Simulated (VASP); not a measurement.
# SnPt: cell size against the level of theory, part 2 of 3

Which functional gives the lattice of SnPt as experiment finds it, and is a dearer one worth its cost? LASPH is on for some levels and off for others; the table marks which. The start is a cell from a database of measured crystal structures.

VASP 6.6.1, plane waves and PAW; the level of theory is named at each step.

Still holding for the runs below: The k-mesh is coarse for a metal.

So far. Step 2 (Relaxation with PBEsol): It ends with forces that vanish by symmetry and a pressure of 0.01 GPa. The volume lies +0.6 % from that of the database's start. The conventional cell has a = 4.125 and c = 5.435 Å.

### Step 3. Relaxation with LDA

This step: LDA; plane waves and PAW (Sn_d, Pt) (VASP 6.6.1).

LDA, the lowest rung, knows the local density alone.

Input file INCAR:

```
SYSTEM = SnPt
PREC = Accurate
ENCUT = 520
EDIFF = 1E-06
NELM = 100
ISMEAR = -1
SIGMA = 0.05
LREAL = .FALSE.
ALGO = Normal
GGA = CA
NBANDS = 30
LORBIT = 11
LWAVE = .FALSE.
LCHARG = .FALSE.
KPAR = 2
IBRION = 2
NSW = 60
ISIF = 3
EDIFFG = -0.01
```

Input file POSCAR:

```
SnPt
1.0
    4.1080000000      0.0000000000      0.0000000000
   -2.0540000000      3.5576323587      0.0000000000
    0.0000000000      0.0000000000      5.4500000000
Sn Pt
2 2
Direct
    0.3333333333      0.6666666667      0.2500000000
    0.6666666667      0.3333333333      0.7500000000
    0.0000000000      0.0000000000      0.0000000000
    0.0000000000      0.0000000000      0.5000000000
```

Input file KPOINTS:

```
Automatic mesh
0
Gamma
6 6 4
0 0 0
```

PAW data sets: Sn_d and Pt (PBE family, release 64).

On the command line:

```
$ mpirun -np 2 vasp_std
```

The log of the run:

```text
[banner, memory and clock lines left out]
running    2 mpi-ranks, on    1 nodes
 distrk:  each k-point on    1 cores,    2 groups
 distr:  one band on    1 cores,    1 groups

 POSCAR found type information on POSCAR SnPt
 POSCAR found :  2 types and       4 ions
 [... a notice as in an earlier step ...]

 LDA part: xc-table for (Slater(with rela. corr.)+CA(PZ))
 , standard interpolation
 POSCAR, INCAR and KPOINTS ok, starting setup
 FFT: planning ... GRIDC
 FFT: planning ... GRID_SOFT
 FFT: planning ... GRID
 WAVECAR not read
 entering main loop
       N       E                     dE             d eps       ncg     rms          rms(c)
DAV:   1     0.487720847900E+03    0.48772E+03   -0.23237E+04  1338   0.239E+03
DAV:   2     0.361467851255E+02   -0.45157E+03   -0.43117E+03  1278   0.622E+02
DAV:   3    -0.250441922760E+02   -0.61191E+02   -0.58080E+02  1412   0.179E+02
DAV:   4    -0.274941952782E+02   -0.24500E+01   -0.24340E+01  1472   0.384E+01
DAV:   5    -0.275729009400E+02   -0.78706E-01   -0.78648E-01  1672   0.712E+00    0.135E+01
DAV:   6    -0.266555497715E+02    0.91735E+00   -0.33313E+00  1374   0.123E+01    0.511E+00
DAV:   7    -0.265174799547E+02    0.13807E+00   -0.26937E-01  1604   0.564E+00    0.294E+00
DAV:   8    -0.264796027508E+02    0.37877E-01   -0.84569E-02  1570   0.232E+00    0.376E-01
DAV:   9    -0.264782215546E+02    0.13812E-02   -0.58199E-03  1588   0.880E-01    0.181E-01
DAV:  10    -0.264779696496E+02    0.25190E-03   -0.11305E-03  1596   0.390E-01    0.415E-02
DAV:  11    -0.264779661217E+02    0.35279E-05   -0.52495E-05  1536   0.573E-02    0.193E-02
DAV:  12    -0.264779647723E+02    0.13494E-05   -0.69357E-06  1464   0.288E-02    0.249E-03
DAV:  13    -0.264779648102E+02   -0.37866E-07   -0.48659E-07   768   0.495E-03
   1 F= -.26477965E+02 E0= -.26469425E+02  d E =-.264780E+02
 curvature:   0.00 expect dE= 0.000E+00 dE for cont linesearch  0.000E+00
 trial: gam= 0.00000 g(F)=  0.188E-47 g(S)=  0.309E-01 ort = 0.000E+00 (trialstep = 0.100E+01)
 search vector abs. value=  0.309E-01
 bond charge predicted
       N       E                     dE             d eps       ncg     rms          rms(c)
DAV:   1    -0.270193397591E+02   -0.54137E+00   -0.11093E+01  1584   0.386E+01    0.482E+00
DAV:   2    -0.265391446546E+02    0.48020E+00   -0.12866E+00  1410   0.114E+01    0.154E+00
DAV:   3    -0.264788813390E+02    0.60263E-01   -0.11000E-01  1610   0.464E+00    0.666E-01
DAV:   4    -0.264656675859E+02    0.13214E-01   -0.34818E-02  1764   0.228E+00    0.162E-01
DAV:   5    -0.264647560980E+02    0.91149E-03   -0.26262E-03  1414   0.534E-01    0.537E-02
DAV:   6    -0.264646894016E+02    0.66696E-04   -0.18018E-04  1688   0.113E-01    0.247E-02
DAV:   7    -0.264646856183E+02    0.37833E-05   -0.14911E-05  1512   0.302E-02    0.754E-03
DAV:   8    -0.264646844625E+02    0.11558E-05   -0.42947E-06  1342   0.237E-02    0.163E-03
DAV:   9    -0.264646845002E+02   -0.37739E-07   -0.46821E-07   666   0.556E-03
   2 F= -.26464685E+02 E0= -.26456740E+02  d E =0.132803E-01
[...]
3 F= -.26483535E+02 E0= -.26475235E+02  d E =-.557017E-02
[...]
4 F= -.26483534E+02 E0= -.26475239E+02  d E =-.556951E-02
 curvature:  -0.17 expect dE=-0.430E-04 dE for cont linesearch -0.270E-05
 ZBRENT: accuracy reached
 trial: gam= 0.03115 g(F)=  0.176E-47 g(S)=  0.257E-03 ort =-0.706E-03 (trialstep = 0.873E+00)
 search vector abs. value=  0.243E-03
 bond charge predicted
       N       E                     dE             d eps       ncg     rms          rms(c)
DAV:   1    -0.264844072586E+02   -0.87221E-03   -0.28845E-02  1362   0.124E+00    0.156E-01
DAV:   2    -0.264838336226E+02    0.57364E-03   -0.13749E-03  1440   0.417E-01    0.812E-02
DAV:   3    -0.264836754652E+02    0.15816E-03   -0.16700E-04  1792   0.160E-01    0.387E-02
DAV:   4    -0.264836309521E+02    0.44513E-04   -0.75073E-05  1970   0.102E-01    0.792E-03
DAV:   5    -0.264836313064E+02   -0.35431E-06   -0.15688E-05  1386   0.349E-02    0.266E-03
DAV:   6    -0.264836312652E+02    0.41235E-07   -0.44271E-07   630   0.633E-03
   5 F= -.26483631E+02 E0= -.26475421E+02  d E =-.969493E-04
 trial-energy change:   -0.000097  1 .order   -0.000103   -0.000205   -0.000001
 step:   0.8783(harm=  0.8773)  dis= 0.00000  next Energy=   -26.483631 (dE=-0.970E-04)
 reached required accuracy - stopping structural energy minimisation
```

Elapsed: 46 s, on 2 MPI ranks of AMD EPYC 9R45, shared host; peak memory 0.37 GiB.

From OUTCAR (step 3):

```text
 Found     21 irreducible k-points:

   NELECT =      48.0000    total number of electrons

 E-fermi :   9.7410

 k-point     1 :       0.0000    0.0000    0.0000
  band No.  band energies     occupation
    ...
     18       5.5230      2.00000
     19       6.4916      2.00000
     20       6.4916      2.00000
     21       7.8274      2.00000
     22       7.8274      2.00000
     23      11.0710      0.00000
     24      11.5219      0.00000
     25      11.5219      0.00000
     26      13.5641      0.00000
     27      14.5526      0.00000
    ...

 k-point     2 :       0.1667   -0.0000    0.0000
  band No.  band energies     occupation
    ...
     19       6.2660      2.00000
     20       6.5864      2.00000
     21       7.7823      2.00000
     22       7.8329      2.00000
     23       9.4500      1.99408
     24      10.6907      0.00000
     25      10.8575      0.00000
     26      12.9131      0.00000
     27      14.4806      0.00000
     28      15.1284      0.00000
    ...

  Total        0.0186891      0.0186891      0.0266490      0.0000000      0.0000000      0.0000000
  in kB        0.3801549      0.3801549      0.5420686      0.0000000      0.0000000      0.0000000
  external PRESSURE =       0.4341262 kB  Pullay stress =       0.0000000 kB

  energy-cutoff  :      520.00
  volume of cell :       78.77
      direct lattice vectors                 reciprocal lattice vectors
     4.098525809  0.000000000  0.000000000     0.243990168  0.140867789 -0.000000000
    -2.049262904  3.549427468 -0.000000000     0.000000000  0.281735578  0.000000000
     0.000000000  0.000000000  5.414421728    -0.000000000  0.000000000  0.184691930

 POSITION                                       TOTAL-FORCE (eV/Angst)
 -----------------------------------------------------------------------------------
     -0.00000      2.36628      1.35361         0.000000      0.000000      0.000000
      2.04926      1.18314      4.06082        -0.000000      0.000000     -0.000000
      4.09853      0.00000      0.00000        -0.000000      0.000000      0.000000
      4.09853      0.00000      2.70721        -0.000000      0.000000      0.000000
 -----------------------------------------------------------------------------------
    total drift:                               -0.000000      0.000000      0.000000

  FREE ENERGIE OF THE ION-ELECTRON SYSTEM (eV)
  ---------------------------------------------------
  free  energy   TOTEN  =       -26.4836312652 eV

  energy  without entropy=      -26.4672103013  energy(sigma->0) =      -26.47542078

 total charge
# of ion       s       p       d       tot
------------------------------------------
    1        1.122   1.152  10.075  12.349
    2        1.122   1.152  10.075  12.349
    3        0.699   0.595   8.196   9.490
    4        0.699   0.595   8.196   9.490
--------------------------------------------------
tot          3.641   3.493  36.543  43.677

[... 9 parts as in an earlier step ...]

[... 5 further parts left out ...]
```

The PAW data sets were made with PBE, though LDA sets exist; this is a small mismatch.

Step by step:

```csv
step,energy less that of the first step (eV),largest force (eV/Å),pressure (GPa),volume (Å³)
1,0.0000,0.0000,-1.78,79.65
2,0.0133,0.0000,3.64,77.12
3,-0.0056,0.0000,0.01,78.74
4,-0.0056,0.0000,0.09,78.73
5,-0.0057,0.0000,0.04,78.77
```

```csv
"conventional cell, symmetrised",before,after,change
a (Å),4.108,4.099,-0.2 %
b (Å),4.108,4.099,-0.2 %
c (Å),5.450,5.414,-0.7 %
volume (Å³/atom),19.91,19.69,-1.1 %
```

The relaxed structure:

```
Sn Pt
1.0
     4.09853    0.00000    0.00000
    -2.04926    3.54943    0.00000
     0.00000    0.00000    5.41442
Sn Pt
2 2
Cartesian
  0.0000 2.3663 1.3536
  2.0493 1.1831 4.0608
  0.0000 0.0000 0.0000
  0.0000 0.0000 2.7072
```

This step gave:

| Quantity | Value |
| --- | --- |
| free energy (TOTEN) | -26.48 eV |
| energy at zero smearing | -26.48 eV |
| Fermi energy | 9.741 eV |
| pressure | 0.04341 GPa |
| SCF cycles over all ionic steps | 40 |

It ends at 19.69 Å³/atom, -1.1 % from the start, with 0.04 GPa left. The conventional cell has a = 4.099 and c = 5.414 Å.

### Step 4. Relaxation with PBE

This step: PBE; plane waves and PAW (Sn_d, Pt) (VASP 6.6.1).

PBE, the usual starting point, adds the gradient of the density.

Changes to INCAR since step 3:

```diff
@@ -9,3 +9,3 @@
 ALGO = Normal
-GGA = CA
+GGA = PE
 NBANDS = 30
```

POSCAR is that of step 3.

KPOINTS is that of step 3.

On the command line:

```
$ mpirun -np 2 vasp_std
```

The log of the run:

```text
[banner, memory and clock lines left out]
running    2 mpi-ranks, on    1 nodes
[...]
LDA part: xc-table for (Slater+PW92), standard interpolation
 POSCAR, INCAR and KPOINTS ok, starting setup
[...]
entering main loop
       N       E                     dE             d eps       ncg     rms          rms(c)
DAV:   1     0.492549413195E+03    0.49255E+03   -0.23289E+04  1338   0.240E+03
DAV:   2     0.404292318587E+02   -0.45212E+03   -0.43153E+03  1278   0.626E+02
DAV:   3    -0.201376707039E+02   -0.60567E+02   -0.57666E+02  1392   0.178E+02
DAV:   4    -0.226509939030E+02   -0.25133E+01   -0.24901E+01  1492   0.385E+01
[...]
DAV:  11    -0.220536381003E+02   -0.32122E-05   -0.49314E-05  1402   0.728E-02    0.155E-02
DAV:  12    -0.220536410220E+02   -0.29216E-05   -0.66956E-06  1422   0.256E-02    0.394E-03
DAV:  13    -0.220536409125E+02    0.10949E-06   -0.10240E-06   910   0.643E-03
   1 F= -.22053641E+02 E0= -.22044988E+02  d E =-.220536E+02
[... from here on, the cycles between the ionic steps are left out ...]
   2 F= -.21972560E+02 E0= -.21963787E+02  d E =0.810809E-01
   3 F= -.22129730E+02 E0= -.22120622E+02  d E =-.760893E-01
   4 F= -.22129753E+02 E0= -.22120649E+02  d E =-.761121E-01
   5 F= -.22131739E+02 E0= -.22123127E+02  d E =-.198582E-02
   6 F= -.22131767E+02 E0= -.22123225E+02  d E =-.201400E-02
[...]
reached required accuracy - stopping structural energy minimisation
```

Elapsed: 59 s, on 2 MPI ranks; peak memory 0.43 GiB; 2 min of CPU time.

OUTCAR, selected parts (step 4):

```text
  Total        0.0102158      0.0102158      0.0197935      0.0000000      0.0000000      0.0000000
  in kB        0.1959335      0.1959335      0.3796301      0.0000000      0.0000000      0.0000000
  external PRESSURE =       0.2571657 kB  Pullay stress =       0.0000000 kB

 POSITION                                       TOTAL-FORCE (eV/Angst)
 -----------------------------------------------------------------------------------
     -0.00000      2.41701      1.37595        -0.000000      0.000000      0.000000
      2.09319      1.20851      4.12786         0.000000      0.000000      0.000000
      0.00000      0.00000      0.00000         0.000000      0.000000      0.000000
     -0.00000      0.00000      2.75191         0.000000      0.000000      0.000000
 -----------------------------------------------------------------------------------
    total drift:                               -0.000000      0.000000      0.000000

  FREE ENERGIE OF THE ION-ELECTRON SYSTEM (eV)
  ---------------------------------------------------
  free  energy   TOTEN  =       -22.1317670058 eV

  energy  without entropy=      -22.1146827777  energy(sigma->0) =      -22.12322489

[... 2 parts as in an earlier step ...]

[... 2 further parts left out ...]
[key lines of the parts left out:]
E-fermi :   9.1579
```

Step by step:

```csv
step,energy less that of the first step (eV),largest force (eV/Å),pressure (GPa),volume (Å³)
1,0.0000,0.0000,6.73,79.65
2,0.0811,0.0000,-7.46,89.69
3,-0.0761,0.0000,-0.08,83.53
4,-0.0761,0.0000,0.01,83.45
5,-0.0781,0.0000,0.04,83.53
6,-0.0781,0.0000,0.03,83.54
```

```csv
"conventional cell, symmetrised",before,after,change
a (Å),4.108,4.186,+1.9 %
b (Å),4.108,4.186,+1.9 %
c (Å),5.450,5.504,+1.0 %
volume (Å³/atom),19.91,20.88,+4.9 %
```

Final coordinates:

```
Sn Pt
1.0
     4.18639    0.00000    0.00000
    -2.09319    3.62552    0.00000
     0.00000    0.00000    5.50382
Sn Pt
2 2
Direct
  0.33333 0.66667 0.25000
  0.66667 0.33333 0.75000
  0.00000 0.00000 0.00000
  0.00000 0.00000 0.50000
```

It ends at 20.88 Å³/atom, +4.9 % from the start, with 0.03 GPa left. The conventional cell has a = 4.186 and c = 5.504 Å.

### Step 5. Relaxation with r2SCAN

This step: r2SCAN; plane waves and PAW (Sn_d, Pt) (VASP 6.6.1).

r2SCAN adds the kinetic-energy density, costs more than a GGA and is run with LASPH.

Changes to INCAR since step 4:

```diff
@@ -9,3 +9,4 @@
 ALGO = Normal
-GGA = PE
+METAGGA = R2SCAN
+LASPH = .TRUE.
 NBANDS = 30
```

POSCAR is that of step 4.

KPOINTS is that of step 4.

On the command line:

```
$ mpirun -np 2 vasp_std
```

The log of the run:

```text
[banner, memory and clock lines left out]
running    2 mpi-ranks, on    1 nodes
[...]
[... a notice as in an earlier step ...]

 LDA part: xc-table for (None), standard interpolation
 POSCAR, INCAR and KPOINTS ok, starting setup
[...]
entering main loop
       N       E                     dE             d eps       ncg     rms          rms(c)
DAV:   1     0.363375865916E+03    0.36338E+03   -0.23939E+04  1338   0.246E+03
DAV:   2    -0.999688216080E+02   -0.46334E+03   -0.44230E+03  1278   0.641E+02
DAV:   3    -0.163006760430E+03   -0.63038E+02   -0.60124E+02  1400   0.184E+02
DAV:   4    -0.165648028792E+03   -0.26413E+01   -0.26170E+01  1484   0.400E+01
[...]
DAV:  12    -0.154883981660E+03    0.27389E-04   -0.54147E-05  1400   0.553E-02    0.758E-03
DAV:  13    -0.154883980576E+03    0.10844E-05   -0.66984E-06  1258   0.180E-02    0.179E-03
DAV:  14    -0.154883980570E+03    0.56762E-08   -0.19990E-07   744   0.389E-03
   1 F= -.15488398E+03 E0= -.15487571E+03  d E =-.154884E+03
[... from here on, the cycles between the ionic steps are left out ...]
   2 F= -.15485356E+03 E0= -.15484473E+03  d E =0.304227E-01
   3 F= -.15490005E+03 E0= -.15489157E+03  d E =-.160732E-01
   4 F= -.15490005E+03 E0= -.15489157E+03  d E =-.160731E-01
   5 F= -.15490039E+03 E0= -.15489206E+03  d E =-.331834E-03
 trial-energy change:   -0.000332  1 .order   -0.000334   -0.000613   -0.000056
 step:   0.9587(harm=  0.9587)  dis= 0.00000  next Energy=  -154.900391 (dE=-0.337E-03)
 reached required accuracy - stopping structural energy minimisation
```

It took 3.9 min on 2 MPI ranks; peak memory 0.45 GiB; 7.8 min of CPU time.

OUTCAR, selected parts (step 5):

```text
  Total        0.0346527      0.0346527      0.0130523      0.0000000      0.0000000      0.0000000
  in kB        0.6827102      0.6827102      0.2571493      0.0000000      0.0000000      0.0000000
  external PRESSURE =       0.5408566 kB  Pullay stress =       0.0000000 kB

 POSITION                                       TOTAL-FORCE (eV/Angst)
 -----------------------------------------------------------------------------------
     -0.00000      2.39063      1.36922        -0.000000      0.000000      0.000000
      2.07035      1.19531      4.10767         0.000000     -0.000000     -0.000000
     -2.07035      3.58594      0.00000         0.000000     -0.000000      0.000000
     -2.07035      3.58594      2.73845         0.000000      0.000000      0.000000
 -----------------------------------------------------------------------------------
    total drift:                               -0.000000      0.000000      0.000000

  FREE ENERGIE OF THE ION-ELECTRON SYSTEM (eV)
  ---------------------------------------------------
  free  energy   TOTEN  =      -154.9003854723 eV

  energy  without entropy=     -154.8837440079  energy(sigma->0) =     -154.89206474

[... 2 parts as in an earlier step ...]

[... 2 further parts left out ...]
[key lines of the parts left out:]
E-fermi :   9.4589
```

[end of part 2 of 3]

[Lines on the potential files, build, host, timing and source positions are cut from VASP's logs without a mark.]

[Logs are printed without paths, hosts, clocks, repeated set-up lines and the standing remarks that a program may print on its own settings, such as how far it seeks lower states.]

[Hosts, paths, dates, database ids (printed as entryN), source tags and the programs' standing remarks are cut or masked in the printed files.]

[A measured line is paired with the nearest computed mode of its activity, which favours agreement.]

[In band tables of VASP the shares of atoms and orbitals are scaled to a sum of 1 inside the atoms' spheres.]
